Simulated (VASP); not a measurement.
# MgTl (Cmmm) in VASP: single point with r2SCAN

Aim: the single point of MgTl with r2SCAN.

Program: VASP 6.6.1. These are calculated values, not measurements. Logs are shortened: lines on timing, memory, paths and dates and some standing lists are left out, and cuts for length are marked.

## (1) The cell of the first run

Symmetry: Cmmm, No. 65, orthorhombic system. Conventional cell: a = 5.093 Å, b = 5.189 Å, c = 3.635 Å, α = 90.00°, β = 90.00°, γ = 90.00°. Within 4.1 Å of Mg (site symmetry mmm) lie 8 Tl at 3.13 to 3.17 Å and 6 Mg at 3.63 to 3.64 Å. Tl (site symmetry mmm) has 8 Mg at 3.13 to 3.17 Å and 6 Tl at 3.63 to 3.64 Å within 4.1 Å.

## (2) Single point, r2SCAN (strain +0.0187 x Voigt [0, 0, 0, 0, 0, 1])

POSCAR

```
MgTl
1.0
    3.6350000000      0.0339872500      0.0000000000
    0.0339872500      3.6350000000      0.0000000000
    0.0000000000      0.0000000000      3.6350000000
Mg Tl
1 1
Direct
    0.0000000000      0.0000000000      0.0000000000
    0.5000000000      0.5000000000      0.5000000000
```

INCAR.step1

```
  PREC = Accurate
  ENCUT = 520
  ISMEAR = 0
  SIGMA = 0.15
  LREAL = False
  LASPH = True
  NELM = 100
  NBANDS = 14
  GGA = PE
  ALGO = Normal
  EDIFF = 1E-4
  LWAVE = True
  LCHARG = False
```

INCAR.step2

```
  PREC = Accurate
  ENCUT = 520
  EDIFF = 1E-6
  ISMEAR = 0
  SIGMA = 0.15
  LREAL = False
  LASPH = True
  NELM = 100
  ALGO = Normal
  ISIF = 2
  LWAVE = False
  LCHARG = False
  METAGGA = R2SCAN
  LMIXTAU = True
  NBANDS = 14
  ISTART = 1
```

KPOINTS

```
Automatic mesh
0
Gamma
  14 14 14
```

Potentials or basis: VASP PAW PBE potentials, release 64 (Mg, Tl_d).

Started as:

```bash
$ cat potpaw_PBE.64/Mg/POTCAR potpaw_PBE.64/Tl_d/POTCAR > POTCAR
$ cp INCAR.step1 INCAR
$ mpirun -np 1 vasp_std > vasp.out
$ cp INCAR.step2 INCAR
$ mpirun -np 1 vasp_std > vasp.out
```

OUTCAR:

```text
PREC = Accurate
   ENCUT = 520
   EDIFF = 1E-6
   ISMEAR = 0
   LREAL = False
   LASPH = True
   NELM = 100
   ISIF = 2
   METAGGA = R2SCAN
   ISTART = 1

 ion  position               nearest neighbor table
   1  0.000  0.000  0.000-   2 3.13   2 3.13   2 3.13   2 3.13   2 3.17   2 3.17   2 3.17   2 3.17

   2  0.500  0.500  0.500-   1 3.13   1 3.13   1 3.13   1 3.13   1 3.17   1 3.17   1 3.17   1 3.17

  LATTYP: Found a base centered orthorhombic cell.
 ALAT       =     5.0926010693
 B/A-ratio  =     1.0188764952
 C/A-ratio  =     0.7137806301

  Lattice vectors:

 A1 = (  -0.0339872500,  -3.6350000000,   0.0000000000)
 A2 = (   3.6350000000,   0.0339872500,   0.0000000000)
 A3 = (   0.0000000000,   0.0000000000,   3.6350000000)

Analysis of symmetry for initial positions (statically):
=====================================================================
 Subroutine PRICEL returns:
 Original cell was already a primitive cell.

 Routine SETGRP: Setting up the symmetry group for a
 base centered orthorhombic supercell.

 Subroutine GETGRP returns: Found  8 space group operations
 (whereof  8 operations were pure point group operations)
 out of a pool of  8 trial point group operations.

The static configuration has the point symmetry D_2h.

Analysis of symmetry for dynamics (positions and initial velocities):
=====================================================================
 Subroutine PRICEL returns:
 Original cell was already a primitive cell.

 Routine SETGRP: Setting up the symmetry group for a
 base centered orthorhombic supercell.

 Subroutine GETGRP returns: Found  8 space group operations
 (whereof  8 operations were pure point group operations)
 out of a pool of  8 trial point group operations.

The dynamic configuration has the point symmetry D_2h.

 Subroutine INISYM returns: Found  8 space group operations
 (whereof  8 operations are pure point group operations),
 and found     1 'primitive' translations

----------------------------------------------------------------------------------------

                                     Primitive cell

  volume of cell :      48.0259

  direct lattice vectors                    reciprocal lattice vectors
     3.635000000  0.033987250  0.000000000     0.275127216 -0.002572439  0.000000000
     0.033987250  3.635000000  0.000000000    -0.002572439  0.275127216  0.000000000
     0.000000000  0.000000000  3.635000000     0.000000000  0.000000000  0.275103164

  length of vectors
     3.635158887  3.635158887  3.635000000     0.275139242  0.275139242  0.275103164

  position of ions in fractional coordinates (direct lattice)
     0.000000000  0.000000000  0.000000000
     0.500000000  0.500000000  0.500000000

  ion indices of the primitive-cell ions
   primitive index   ion index
                 1           1
                 2           2

----------------------------------------------------------------------------------------

 KPOINTS: Automatic mesh

Automatic generation of k-mesh.
 Grid dimensions read from file:
 generate k-points for:   14   14   14

 Generating k-lattice:

  Cartesian coordinates                     Fractional coordinates (reciprocal lattice)
     0.019651944 -0.000183746  0.000000000     0.071428571 -0.000000000  0.000000000
    -0.000183746  0.019651944  0.000000000    -0.000000000  0.071428571  0.000000000
     0.000000000  0.000000000  0.019650226     0.000000000  0.000000000  0.071428571

  Length of vectors
     0.019652803  0.019652803  0.019650226

  Shift w.r.t. Gamma in fractional coordinates (k-lattice)
     0.000000000  0.000000000  0.000000000

 Subroutine IBZKPT returns following result:
 ===========================================

 Found    456 irreducible k-points:

 Following reciprocal coordinates:
            Coordinates               Weight
  0.000000  0.000000  0.000000      1.000000
  0.071429 -0.000000  0.000000      4.000000
  0.142857 -0.000000  0.000000      4.000000
  0.214286 -0.000000  0.000000      4.000000
  0.285714 -0.000000  0.000000      4.000000
  0.357143 -0.000000  0.000000      4.000000
[... 16 lines left out ...]
  0.214286  0.142857  0.000000      4.000000
  0.285714  0.142857  0.000000      4.000000
 [... further k-points ...]
   k-points           NKPTS =    456   k-points in BZ     NKDIM =    456   number of bands    NBANDS=     14
   number of dos      NEDOS =    301   number of ions     NIONS =      2
   total plane-waves  NPLWV =  21952
   dimension x,y,z NGX =    28 NGY =   28 NGZ =   28
   dimension x,y,z NGXF=    56 NGYF=   56 NGZF=   56
   ions per type =               1   1
   NGX,Y,Z   is equivalent  to a cutoff of  12.81, 12.81, 12.81 a.u.
   NGXF,Y,Z  is equivalent  to a cutoff of  25.61, 25.61, 25.61 a.u.
 SYSTEM =  unknown system
   PREC   = accura    normal or accurate (medium, high low for compatibility)
   ISTART =      1    job   : 0-new  1-cont  2-samecut
   ICHARG =      0    charge: 1-file 2-atom 10-const
   ISPIN  =      1    spin polarized calculation?
   LNONCOLLINEAR =      F non collinear calculations
   LSORBIT =      F    spin-orbit coupling
   LASPH  =      T    aspherical Exc in radial PAW
   ENCUT  =  520.0 eV  38.22 Ry    6.18 a.u.   6.76  6.76  6.76*2*pi/ulx,y,z
   NELM   =    100;   NELMIN=  2; NELMDL=  0     # of ELM steps
   EDIFF  = 0.1E-05   stopping-criterion for ELM
   LREAL  =      F    real-space projection
   EDIFFG = 0.1E-04   stopping-criterion for IOM
   NSW    =      0    number of steps for IOM
   IBRION =     -1    ionic relax: 0-MD 1-quasi-New 2-CG
   NFREE  =      0    steps in history (QN), initial steepest desc. (CG)
   ISIF   =      2    stress and relaxation
   ISYM   =      2    0-nonsym 1-usesym 2-fastsym
   POTIM  = 0.5000    time-step for ionic-motion
   TEBEG  =    0.0;   TEEND  =   0.0 temperature during run
   PSTRESS=    0.0 pullay stress
   NELECT =      15.0000    total number of electrons
   NUPDOWN=      -1.0000    fix difference up-down
   EMIN   =  10.00;   EMAX   =-10.00  energy-range for DOS
   EFERMI =   0.00;   METHOD = LEGACY
   ISMEAR =     0;   SIGMA  =   0.15  broadening in eV -4-tet -1-fermi 0-gaus
   EFERMI_NEDOS =   21; number of points for ismear=-14 and -15
   IALGO  =     38    algorithm
   IMIX   =      4    mixing-type and parameters
     AMIX     =   0.40;   BMIX     =  1.00
     AMIX_MAG =   1.60;   BMIX_MAG =  1.00
  volume/ion in A,a.u.               =      24.01       162.05
  Fermi-wavevector in a.u.,A,eV,Ry     =   1.110743  2.098999 16.786181  1.233749
  Thomas-Fermi vector in A             =   2.247298
   LORBIT       =      0    0 simple, 1 ext, 2 COOP (PROOUT), +10 PAW based schemes
   METAGGA = R2SCAN    functional components
   LHFCALC =     F    Hartree Fock is set to
   AEXX    =    0.0000 exact exchange contribution
   IVDW    =     0    specifies the selected vdW correction
   LEPSILON=     F    determine dielectric tensor
   LRPA    =     F    only Hartree local field effects (RPA)
 non-spin polarized calculation
 Gauss-broadening in eV      SIGMA  =   0.15
  energy-cutoff  :      520.00
  volume of cell :       48.03
 maximum number of plane-waves:      1328
   NGX = 13   NGY = 13   NGZ = 13

 number of electron      14.9999994 magnetization

 Free energy of the ion-electron system (eV)
  ---------------------------------------------------
  ext. energy  EPLUGINS =         0.00000000
  ---------------------------------------------------
  free energy    TOTEN  =       -57.39650875 eV

  energy without entropy =      -57.38948241  energy(sigma->0) =      -57.39299558

 E-fermi :   5.5913     XC(G=0): -10.5103

 val. band max:        5.5770017579   @ k =   0.2857   0.1429   0.5000
 cond. band min:       5.6007479306   @ k =  -0.4286   0.3571   0.3571
 fundamental gap:      0.0237461727
 Fermi energy:         5.5912603765

 k-point     1 :       0.0000    0.0000    0.0000
  band No.  band energies     occupation
      1      -6.7412      2.00000
      2      -6.7409      2.00000
      3      -6.3757      2.00000
      4      -6.3695      2.00000
      5      -6.3629      2.00000
      6      -4.5924      2.00000
      7       8.0565      0.00000
      8       8.1248      0.00000
      9       8.2000      0.00000
     10       9.5611      0.00000
     11      11.0808      0.00000
     12      11.0832      0.00000
     13      19.8684      0.00000
     14      20.2066      0.00000

 k-point     2 :       0.0714   -0.0000    0.0000
  band No.  band energies     occupation
      1      -6.7392      2.00000
      2      -6.7257      2.00000
      3      -6.3799      2.00000
      4      -6.3766      2.00000
      5      -6.3650      2.00000
      6      -4.5292      2.00000
      7       7.1787      0.00000
      8       8.1969      0.00000
      9       8.2043      0.00000
     10       9.9566      0.00000
     11      11.1107      0.00000
     12      11.7772      0.00000
     13      18.9792      0.00000
     14      19.1697      0.00000

 k-point     3 :       0.1429   -0.0000    0.0000
  band No.  band energies     occupation
      1      -6.7339      2.00000
      2      -6.6843      2.00000
      3      -6.3975      2.00000
      4      -6.3964      2.00000
      5      -6.3652      2.00000
      6      -4.3382      2.00000
      7       5.7213      0.22034
      8       8.4097      0.00000
      9       8.4130      0.00000
     10      10.2533      0.00000
     11      11.1971      0.00000
     12      13.3750      0.00000
     13      17.6854      0.00000
     14      17.8194      0.00000
[... 324 lines left out ...]
 k-point    23 :       0.2143    0.1429    0.0000
  band No.  band energies     occupation
      1      -6.6908      2.00000
      2      -6.5912      2.00000
      3      -6.4642      2.00000
      4      -6.4220      2.00000
      5      -6.3893      2.00000
      6      -3.7807      2.00000
      7       4.5900      2.00000
      8       6.4216      0.00000
      9       9.0276      0.00000
     10      11.0497      0.00000
     11      13.2622      0.00000
     12      14.1344      0.00000
     13      15.3555      0.00000
     14      16.6787      0.00000

 k-point    24 :       0.2857    0.1429    0.0000
  band No.  band energies     occupation
      1      -6.6803      2.00000
      2      -6.5295      2.00000
      3      -6.5001      2.00000
      4      -6.4527      2.00000
      5      -6.3860      2.00000
      6      -3.3465      2.00000
      7       3.2480      2.00000
      8       6.8669      0.00000
      9       9.4808      0.00000
     10      11.1532      0.00000
     11      12.6522      0.00000
     12      13.9943      0.00000
     13      15.5555      0.00000
     14      16.6994      0.00000

 [... further k-points ...]

------------------------ aborting loop because EDIFF is reached ----------------------------------------

  FORCE on cell =-STRESS in cart. coord.  units (eV):
  Direction    XX          YY          ZZ          XY          YZ          ZX
  --------------------------------------------------------------------------------------
  -------------------------------------------------------------------------------------
  Total       -0.1166041     -0.1166041     -0.1208834     -0.0320659      0.0000000      0.0000000
  in kB       -3.8899951     -3.8899951     -4.0327557     -1.0697422      0.0000000      0.0000000
  external PRESSURE =      -3.9375819 kB  Pullay stress =       0.0000000 kB

 VOLUME and BASIS-vectors are now :
 -----------------------------------------------------------------------------
  energy-cutoff  :      520.00
  volume of cell :       48.03
      direct lattice vectors                 reciprocal lattice vectors
     3.635000000  0.033987250  0.000000000     0.275127216 -0.002572439  0.000000000
     0.033987250  3.635000000  0.000000000    -0.002572439  0.275127216  0.000000000
     0.000000000  0.000000000  3.635000000     0.000000000  0.000000000  0.275103164

 POSITION                                       TOTAL-FORCE (eV/Angst)
 -----------------------------------------------------------------------------------
      0.00000      0.00000      0.00000         0.000000      0.000000      0.000000
      1.83449      1.83449      1.81750        -0.000000      0.000000      0.000000
 -----------------------------------------------------------------------------------
    total drift:                                0.000000      0.000000      0.000000

  FREE ENERGIE OF THE ION-ELECTRON SYSTEM (eV)
  ---------------------------------------------------
  free  energy   TOTEN  =       -57.3965087517 eV

  energy  without entropy=      -57.3894824144  energy(sigma->0) =      -57.39299558
```

Run time: 8.9 min. Hardware: 1 thread of Intel Xeon 8259CL, shared host; peak memory 0.45 GiB.

Results:

* Free energy: -57.3965 eV
* Pressure: -0.4 GPa
* Band gap on the k mesh: zero (an odd number of electrons rules out a gap without spin polarisation)

Stress tensor (GPa, compression positive):
```
-0.39 -0.11  0.00
-0.11 -0.39  0.00
 0.00  0.00 -0.40
```

Caveat: the cell differs from its parent crystal (strain +0.0187 x Voigt [0, 0, 0, 0, 0, 1]); the PAW data sets were made with another functional, which shifts forces and pressure a little; spin-orbit coupling is left out, which moves the levels of the heavy elements.

The gap in the log of VASP goes by the Fermi energy; the results here count the filled bands.